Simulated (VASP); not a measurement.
# InSb: GW quasiparticle gap

Aim: the quasiparticle gap of InSb, and what it costs to get it. The cell is of the zinc-blende type, one of the forms listed for this formula. The start is a cell from a database of measured crystal structures.

Program: VASP 6.6.1. Level of theory: PBE; plane waves and PAW (In_d_GW, Sb_d_GW), in the first sound run; inputs show where later runs differ. Results are calculated unless marked as measured.

## 1. Set-up

The structure is cubic, space group F-43m (No. 216). Conventional cell: a = 6.478 Å, b = 6.478 Å, c = 6.478 Å, α = 90.00°, β = 90.00°, γ = 90.00°. Nearest to In lie 4 Sb at 2.81 Å. Nearest to Sb lie 4 In at 2.81 Å. Farther neighbours are not listed.

Structure file:

```xyz
2
Lattice="0.0000 3.2391 3.2391 3.2391 0.0000 3.2391 3.2391 3.2391 0.0000" Properties=species:S:1:pos:R:3 pbc="T T T"
In    0.0000    0.0000    0.0000
Sb    1.6196    1.6196    1.6196
```

## 2. Ground state

The orbitals come from a self-consistent PBE run with a tight EDIFF and a narrow smearing. KPOINTS_OPT adds the bands along a path, which shows whether the mesh holds the band edges.

File INCAR:

```
SYSTEM = InSb
PREC = Accurate
ENCUT = 300
EDIFF = 1E-08
NELM = 100
ISMEAR = 0
SIGMA = 0.01
LREAL = .FALSE.
ALGO = Normal
GGA = PE
NBANDS = 20
LORBIT = 11
LWAVE = .TRUE.
LCHARG = .FALSE.
KPAR = 8
```

File POSCAR:

```
InSb
1.0
    0.0000000000      3.2391000000      3.2391000000
    3.2391000000      0.0000000000      3.2391000000
    3.2391000000      3.2391000000      0.0000000000
In Sb
1 1
Direct
    0.0000000000      0.0000000000      0.0000000000
    0.2500000000      0.2500000000      0.2500000000
```

File KPOINTS:

```
Automatic mesh
0
Gamma
4 4 4
0 0 0
```

File KPOINTS_OPT:

```
Line mode
12
Line-mode
Reciprocal
  0.00000000   0.00000000   0.00000000 GAMMA
  0.50000000   0.00000000   0.50000000 X

  0.50000000   0.00000000   0.50000000 X
  0.50000000   0.25000000   0.75000000 W

  0.50000000   0.25000000   0.75000000 W
  0.37500000   0.37500000   0.75000000 K

  0.37500000   0.37500000   0.75000000 K
  0.00000000   0.00000000   0.00000000 GAMMA

  0.00000000   0.00000000   0.00000000 GAMMA
  0.50000000   0.50000000   0.50000000 L

  0.50000000   0.50000000   0.50000000 L
  0.62500000   0.25000000   0.62500000 U

  0.62500000   0.25000000   0.62500000 U
  0.50000000   0.25000000   0.75000000 W

  0.50000000   0.25000000   0.75000000 W
  0.50000000   0.50000000   0.50000000 L

  0.50000000   0.50000000   0.50000000 L
  0.37500000   0.37500000   0.75000000 K

  0.62500000   0.25000000   0.62500000 U
  0.50000000   0.00000000   0.50000000 X
```

PAW data sets: In_d_GW and Sb_d_GW (PBE family, release 64).

Launch:

```bash
$ mpirun -np 8 vasp_std
```

Log:

```text
[banner, memory and clock lines left out]
running    8 mpi-ranks, on    1 nodes
 distrk:  each k-point on    1 cores,    8 groups
 distr:  one band on    1 cores,    1 groups

 POSCAR found type information on POSCAR InSb
 POSCAR found :  2 types and       2 ions
|                                                                             |
|           W    W    AA    RRRRR   N    N  II  N    N   GGGG   !!!           |
|           W    W   A  A   R    R  NN   N  II  NN   N  G    G  !!!           |
|           W    W  A    A  R    R  N N  N  II  N N  N  G       !!!           |
|           W WW W  AAAAAA  RRRRR   N  N N  II  N  N N  G  GGG   !            |
|           WW  WW  A    A  R   R   N   NN  II  N   NN  G    G                |
|           W    W  A    A  R    R  N    N  II  N    N   GGGG   !!!           |
|                                                                             |
|     For optimal performance we recommend to set                             |
|       NCORE = 2 up to number-of-cores-per-socket                            |
|     NCORE specifies how many cores store one orbital (NPAR=cpu/NCORE).      |
|     This setting can greatly improve the performance of VASP for DFT.       |
|     The default, NCORE=1 might be grossly inefficient on modern             |
|     multi-core architectures or massively parallel machines. Do your        |
|     Unfortunately you need to use the default for GW and RPA                |
|     calculations (for HF NCORE is supported but not extensively tested      |
|     yet).                                                                   |
|                                                                             |

 LDA part: xc-table for (Slater+PW92), standard interpolation
 POSCAR, INCAR and KPOINTS ok, starting setup
 FFT: planning ... GRIDC
 FFT: planning ... GRID_SOFT
 FFT: planning ... GRID
 WAVECAR not read
 entering main loop
       N       E                     dE             d eps       ncg     rms          rms(c)
DAV:   1     0.257366535844E+03    0.25737E+03   -0.85225E+03   384   0.624E+03
DAV:   2     0.409077409692E+02   -0.21646E+03   -0.20993E+03   540   0.822E+02
DAV:   3    -0.252611650711E+01   -0.43434E+02   -0.42845E+02   528   0.276E+02
DAV:   4    -0.668579372171E+01   -0.41597E+01   -0.41479E+01   568   0.767E+01
DAV:   5    -0.681687918073E+01   -0.13109E+00   -0.13102E+00   496   0.153E+01    0.381E+00
DAV:   6    -0.672059841650E+01    0.96281E-01   -0.34591E-01   608   0.150E+01    0.214E+00
DAV:   7    -0.670261991421E+01    0.17979E-01   -0.86518E-02   616   0.391E+00    0.613E-01
DAV:   8    -0.670416767343E+01   -0.15478E-02   -0.88180E-03   488   0.374E+00    0.119E-01
DAV:   9    -0.670474957787E+01   -0.58190E-03   -0.93002E-04   544   0.758E-01    0.450E-02
DAV:  10    -0.670496742650E+01   -0.21785E-03   -0.20417E-04   456   0.351E-01    0.145E-02
DAV:  11    -0.670501136280E+01   -0.43936E-04   -0.66282E-05   488   0.124E-01    0.560E-03
DAV:  12    -0.670501205061E+01   -0.68780E-06   -0.38180E-06   584   0.327E-02    0.239E-03
DAV:  13    -0.670501238248E+01   -0.33188E-06   -0.47828E-07   480   0.122E-02    0.254E-04
DAV:  14    -0.670501245033E+01   -0.67848E-07   -0.30484E-08   416   0.392E-03    0.170E-04
DAV:  15    -0.670501250114E+01   -0.50814E-07   -0.30248E-09   300   0.133E-03    0.656E-05
DAV:  16    -0.670501249066E+01    0.10486E-07   -0.80577E-10   256   0.973E-04    0.224E-05
DAV:  17    -0.670501250264E+01   -0.11982E-07   -0.48891E-10   252   0.862E-04    0.254E-05
DAV:  18    -0.670501249781E+01    0.48267E-08   -0.29162E-10   256   0.678E-04
   1 F= -.67050125E+01 E0= -.67048920E+01  d E =-.241035E-03
 Start KPOINTS_OPT (optional k-point list driver)
k-point batch [1-8\120]
       N       E                     dE             ncg
DAV:   1    -0.705232456338E+03   -0.20740E+04      380
DAV:   2    -0.235561617540E+04   -0.16504E+04      488
DAV:   3    -0.283473134599E+04   -0.47912E+03      532
DAV:   4    -0.289690093249E+04   -0.62170E+02      584
DAV:   5    -0.289871791349E+04   -0.18170E+01      488
DAV:   6    -0.289902287374E+04   -0.30496E+00      584
DAV:   7    -0.289903211127E+04   -0.92375E-02      488
DAV:   8    -0.289903272925E+04   -0.61798E-03      568
DAV:   9    -0.289903274735E+04   -0.18101E-04      488
DAV:  10    -0.289903274810E+04   -0.75467E-06      560
DAV:  11    -0.289903274813E+04   -0.23888E-07      368
DAV:  12    -0.289903274813E+04    0.22192E-09      256
[...]
k-point batch [113-120\120]
       N       E                     dE             ncg
DAV:   1    -0.727847799350E+03   -0.62870E+04      380
DAV:   2    -0.245241639691E+04   -0.17246E+04      496
DAV:   3    -0.291376295015E+04   -0.46135E+03      488
DAV:   4    -0.297362110288E+04   -0.59858E+02      560
DAV:   5    -0.297814513581E+04   -0.45240E+01      496
DAV:   6    -0.297831048069E+04   -0.16534E+00      536
DAV:   7    -0.297831897632E+04   -0.84956E-02      496
DAV:   8    -0.297831919247E+04   -0.21614E-03      536
DAV:   9    -0.297831920661E+04   -0.14145E-04      496
DAV:  10    -0.297831920689E+04   -0.27624E-06      512
DAV:  11    -0.297831920690E+04   -0.16824E-07      296
DAV:  12    -0.297831920691E+04   -0.19304E-08      256
 writing wavefunctions
```

Elapsed: 39 s, on 8 MPI ranks of AMD EPYC 7R43, shared host; peak memory 1.2 GiB; 4 min of CPU time.

The logs omit lines about the potential files and the build; timing stands in the text.

Parts of OUTCAR (step 2):

```text
ion  position               nearest neighbor table
   1  0.000  0.000  0.000-   2 2.81   2 2.81   2 2.81   2 2.81
   2  0.250  0.250  0.250-   1 2.81   1 2.81   1 2.81   1 2.81

  LATTYP: Found a face centered cubic cell.
 ALAT       =     6.4782000000

 Subroutine GETGRP returns: Found 24 space group operations
 (whereof 24 operations were pure point group operations)

The static configuration has the point symmetry T_d .

 Found      8 irreducible k-points:

   k-points           NKPTS =      8   k-points in BZ     NKDIM =      8   number of bands    NBANDS=     20

   dimension x,y,z NGX =    28 NGY =   28 NGZ =   28
   dimension x,y,z NGXF=    56 NGYF=   56 NGZF=   56

   ENCUT  =  300.0 eV  22.05 Ry    4.70 a.u.   6.47  6.47  6.47*2*pi/ulx,y,z

   NELECT =      28.0000    total number of electrons

 k-points in reciprocal lattice and weights: Automatic mesh
   0.00000000  0.00000000  0.00000000       0.016
   0.25000000  0.00000000  0.00000000       0.125
   0.50000000  0.00000000  0.00000000       0.062
   0.25000000  0.25000000  0.00000000       0.094
   0.50000000  0.25000000  0.00000000       0.375
  -0.25000000  0.25000000  0.00000000       0.188
   0.50000000  0.50000000  0.00000000       0.047
  -0.25000000  0.50000000  0.25000000       0.094

 average (electrostatic) potential at core
       1 -75.2296       2 -82.5013

 E-fermi :   3.4623

 k-point     1 :       0.0000    0.0000    0.0000
  band No.  band energies     occupation
    ...
     11      -7.2645      2.00000
     12       3.2528      2.00000
     13       3.4592      1.33334
     14       3.4592      1.33334
     15       3.4592      1.33333
     16       6.4129      0.00000
     17       6.4129      0.00000
     18       6.4129      0.00000
     19       9.2055      0.00000
     20      11.8777      0.00000

 k-point     2 :       0.2500    0.0000    0.0000
  band No.  band energies     occupation
    ...
     10     -11.0587      2.00000
     11      -6.7242      2.00000
     12      -0.1649      2.00000
     13       2.8599      2.00000
     14       2.8599      2.00000
     15       4.3159      0.00000
     16       7.1526      0.00000
     17       7.1526      0.00000
     18       8.2010      0.00000
     19      10.3539      0.00000
    ...

 k-point     3 :       0.5000    0.0000    0.0000
  band No.  band energies     occupation
    ...
     10     -11.0567      2.00000
     11      -5.8940      2.00000
     12      -2.1688      2.00000
     13       2.4498      2.00000
     14       2.4498      2.00000
     15       3.9883      0.00000
     16       7.2720      0.00000
     17       7.2721      0.00000
     18       9.5642      0.00000
     19      11.7534      0.00000
    ...

  Total        1.3286928      1.3286928      1.3286928      0.0000000      0.0000000      0.0000000
  in kB       31.3207453     31.3207453     31.3207453      0.0000000      0.0000000      0.0000000
  external PRESSURE =      31.3207453 kB  Pullay stress =       0.0000000 kB

  energy-cutoff  :      300.00
  volume of cell :       67.97
      direct lattice vectors                 reciprocal lattice vectors
     0.000000000  3.239100000  3.239100000    -0.154363867  0.154363867  0.154363867
     3.239100000  0.000000000  3.239100000     0.154363867 -0.154363867  0.154363867
     3.239100000  3.239100000  0.000000000     0.154363867  0.154363867 -0.154363867

 POSITION                                       TOTAL-FORCE (eV/Angst)
 -----------------------------------------------------------------------------------
      0.00000      0.00000      0.00000         0.000000      0.000000     -0.000000
      1.61955      1.61955      1.61955        -0.000000     -0.000000      0.000000
 -----------------------------------------------------------------------------------
    total drift:                               -0.000000     -0.000000     -0.000000

  FREE ENERGIE OF THE ION-ELECTRON SYSTEM (eV)
  ---------------------------------------------------
  free  energy   TOTEN  =        -6.7050124978 eV

  energy  without entropy=       -6.7047714629  energy(sigma->0) =       -6.70489198

 total charge
# of ion       s       p       d       f       tot
--------------------------------------------------
    1        0.831   0.675  10.011   0.010  11.528
    2        1.252   1.604   9.996   0.006  12.858
--------------------------------------------------
tot          2.084   2.278  20.007   0.016  24.386

[... 3 further parts left out ...]
```

The k-mesh is coarse for a metal.

Numbers from this step:

| Property | Result |
| --- | --- |
| free energy (TOTEN) | -6.705 eV |
| energy at zero smearing | -6.705 eV |
| Fermi energy | 3.462 eV |
| pressure | 3.132 GPa |

The highest empty bands on the path are converged less tightly, to about 0.1 eV. Electronic bands along the path, in eV, zero at the Fermi level; # counts the bands kept:

```tsv
point	#1	#2	#3	#4	#5	#6	#7	#8
Γ	-10.73	-0.21	0.00	0.00	0.00	2.95	2.95	2.95
0.45 of the way	-10.12	-3.38	-1.29	-1.29	1.66	2.53	5.01	5.01
X	-8.75	-5.93	-2.27	-2.27	1.33	1.34	8.16	8.16
0.55 of the way	-8.72	-5.87	-2.64	-2.56	2.29	2.32	6.29	6.47
W	-8.71	-5.82	-2.87	-2.74	3.49	3.99	4.23	4.95
0.55 of the way	-8.76	-5.80	-3.06	-2.26	2.25	3.74	5.43	5.74
K	-8.78	-5.79	-3.13	-1.93	1.61	3.70	6.27	6.44
0.55 of the way	-10.06	-3.73	-1.80	-0.50	1.78	3.67	3.68	4.56
Γ	-10.73	-0.21	0.00	0.00	0.00	2.95	2.95	2.95
0.55 of the way	-10.09	-3.92	-0.67	-0.67	0.81	3.74	3.74	5.04
L	-9.36	-5.63	-1.01	-1.01	0.53	3.81	3.81	6.10
0.45 of the way	-9.18	-5.59	-2.37	-1.35	1.73	3.68	4.60	6.23
U	-8.78	-5.79	-3.13	-1.93	1.61	3.70	6.27	6.44
0.45 of the way	-8.76	-5.80	-3.06	-2.26	2.25	3.74	5.43	5.74
W	-8.71	-5.82	-2.87	-2.74	3.49	3.99	4.23	4.95
0.55 of the way	-9.12	-5.59	-2.54	-1.54	2.10	3.44	4.93	6.23
L	-9.36	-5.63	-1.01	-1.01	0.53	3.81	3.81	6.10
0.45 of the way	-9.18	-5.59	-2.37	-1.35	1.73	3.68	4.60	6.23
K	-8.78	-5.79	-3.13	-1.93	1.61	3.70	6.27	6.44
jump to U	-8.78	-5.79	-3.13	-1.93	1.61	3.70	6.27	6.44
0.45 of the way	-8.74	-5.89	-2.70	-2.17	1.42	2.22	7.21	7.44
X	-8.75	-5.93	-2.27	-2.27	1.33	1.34	8.16	8.16
```

Of the projections kept (In, Sb), the largest for each band there; the rest of the weight can lie on other orbitals:

```tsv
point	#1	#2	#3	#4	#5	#6	#7	#8
Γ	Sb 0.75	In 0.54	Sb 0.76	Sb 0.76	Sb 0.76	In 0.75	In 0.75	In 0.75
X	Sb 0.89	In 0.74	Sb 0.65	Sb 0.65	In 0.56	In 0.58	In 0.53	In 0.53
W	Sb 0.89	In 0.76	Sb 0.67	Sb 0.61	Sb 0.57	Sb 0.75	In 0.66	In 0.72
K	Sb 0.87	In 0.73	Sb 0.64	Sb 0.66	In 0.57	Sb 0.56	In 0.57	In 0.52
Γ	Sb 0.75	In 0.54	Sb 0.76	Sb 0.76	Sb 0.76	In 0.75	In 0.75	In 0.75
L	Sb 0.80	In 0.61	Sb 0.69	Sb 0.69	In 0.58	In 0.62	In 0.62	Sb 0.52
```

The electronic bands as a text plot (rows in eV, shown from -8.0 to 3.0 only):

```
    2.7 |**         *             *                 *
    2.3 |  ****        *                             *
    1.8 |  **  **  *    *******             *****     *    *** *
    1.4 | *  ******            *           *              *   ***
    0.9 |                       *  *****               * *
    0.4 |*                       *      ***             *
    0.0 |*                     *****
   -0.5 | **                  * *   ***
   -0.9 |*  *               ** * *     *****           ***
   -1.4 | *  *            **       *        **       *** ***
   -1.8 |     **        **    * *   *      *  **    *     * ***
   -2.3 |  *    ****   *     * *            *   *  *  *        **
   -2.8 |   *       ***    **        *       *   ** **     *   *
   -3.2 |              ****                   ***  *        ***
   -3.7 |                     *
   -4.1 |    *               *        *
   -4.6 |     *             *          *
   -5.0 |      *           *
   -5.5 |       *         *             *******     *********
   -5.9 |        *********                     *****         ****
   -6.4 |
   -6.9 |
   -7.3 |
   -7.8 |
         Γ       X    W  K        Γ      L     U  W     L   K|U X
```

Of the bands kept, 1 crosses the Fermi level on this path.

## 3. Orbitals for a start with a gap

A hybrid converges faster from good orbitals, so a cheap PBE run writes WAVECAR first.

Edit INCAR of step 2 so:

```diff
@@ -3,3 +3,3 @@
 ENCUT = 300
-EDIFF = 1E-08
+EDIFF = 1E-05
 NELM = 100
```

POSCAR is that of step 2.

KPOINTS is that of step 2.

Launch:

```bash
$ mpirun -np 8 vasp_std
```

Log:

```text
[banner, memory and clock lines left out]
running    8 mpi-ranks, on    1 nodes
 distrk:  each k-point on    1 cores,    8 groups
 distr:  one band on    1 cores,    1 groups

 POSCAR found type information on POSCAR InSb
 POSCAR found :  2 types and       2 ions
 [... a notice as in an earlier step ...]

 LDA part: xc-table for (Slater+PW92), standard interpolation
 POSCAR, INCAR and KPOINTS ok, starting setup
 FFT: planning ... GRIDC
 FFT: planning ... GRID_SOFT
 FFT: planning ... GRID
 WAVECAR not read
 entering main loop
       N       E                     dE             d eps       ncg     rms          rms(c)
[... 9 cycles as in an earlier step ...]
DAV:  10    -0.670496729790E+01   -0.21772E-03   -0.20288E-04   440   0.351E-01    0.144E-02
DAV:  11    -0.670501103703E+01   -0.43739E-04   -0.64223E-05   336   0.126E-01    0.554E-03
DAV:  12    -0.670501183470E+01   -0.79767E-06   -0.44039E-06   376   0.464E-02
   1 F= -.67050118E+01 E0= -.67048913E+01  d E =-.241035E-03
 writing wavefunctions
```

Wall time 7.2 s (8 MPI ranks); peak memory 0.99 GiB; 40 s of CPU time.

Parts of OUTCAR (step 3):

```text
The static configuration has the point symmetry T_d .

 Found      8 irreducible k-points:

   NELECT =      28.0000    total number of electrons

 E-fermi :   3.4623

 k-point     1 :       0.0000    0.0000    0.0000
  band No.  band energies     occupation
    ...
     11      -7.2645      2.00000
     12       3.2527      2.00000
     13       3.4592      1.33334
     14       3.4592      1.33333
     15       3.4592      1.33333
     16       6.4129      0.00000
     17       6.4129      0.00000
     18       6.4129      0.00000
     19       9.2046      0.00000
     20      11.8984      0.00000

 k-point     2 :       0.2500    0.0000    0.0000
  band No.  band energies     occupation
    ...
     10     -11.0587      2.00000
     11      -6.7242      2.00000
     12      -0.1649      2.00000
     13       2.8599      2.00000
     14       2.8599      2.00000
     15       4.3159      0.00000
     16       7.1526      0.00000
     17       7.1526      0.00000
     18       8.2007      0.00000
     19      10.3538      0.00000
    ...

  Total        1.3189054      1.3189054      1.3189054      0.0000000      0.0000000     -0.0000000
  in kB       31.0900318     31.0900318     31.0900318      0.0000000      0.0000000     -0.0000000
  external PRESSURE =      31.0900318 kB  Pullay stress =       0.0000000 kB

 POSITION                                       TOTAL-FORCE (eV/Angst)
 -----------------------------------------------------------------------------------
      0.00000      0.00000      0.00000        -0.000000     -0.000000     -0.000000
      1.61955      1.61955      1.61955         0.000000      0.000000      0.000000
 -----------------------------------------------------------------------------------
    total drift:                               -0.000000     -0.000000     -0.000000

  FREE ENERGIE OF THE ION-ELECTRON SYSTEM (eV)
  ---------------------------------------------------
  free  energy   TOTEN  =        -6.7050118347 eV

  energy  without entropy=       -6.7047707998  energy(sigma->0) =       -6.70489132

[... 9 parts as in an earlier step ...]

[... 5 further parts left out ...]
```

Numbers from this step:

```yaml
pressure: 3.109 GPa
```

The run ends at a pressure of 3.11 GPa.

(Continued in part 2 of 4.)

[Lines on the potential files, build, host, timing and source positions are cut from VASP's logs without a mark.]

[Logs are printed without paths, hosts, clocks, repeated set-up lines and the standing remarks that a program may print on its own settings, such as how far it seeks lower states.]

[Hosts, paths, dates, database ids (printed as entryN), source tags and the programs' standing remarks are cut or masked in the printed files.]

[Pressures printed for these runs are not shown converged in the cutoff: they can be off by several GPa and have the wrong sign.]

[In band tables of VASP the shares of atoms and orbitals are scaled to a sum of 1 inside the atoms' spheres.]
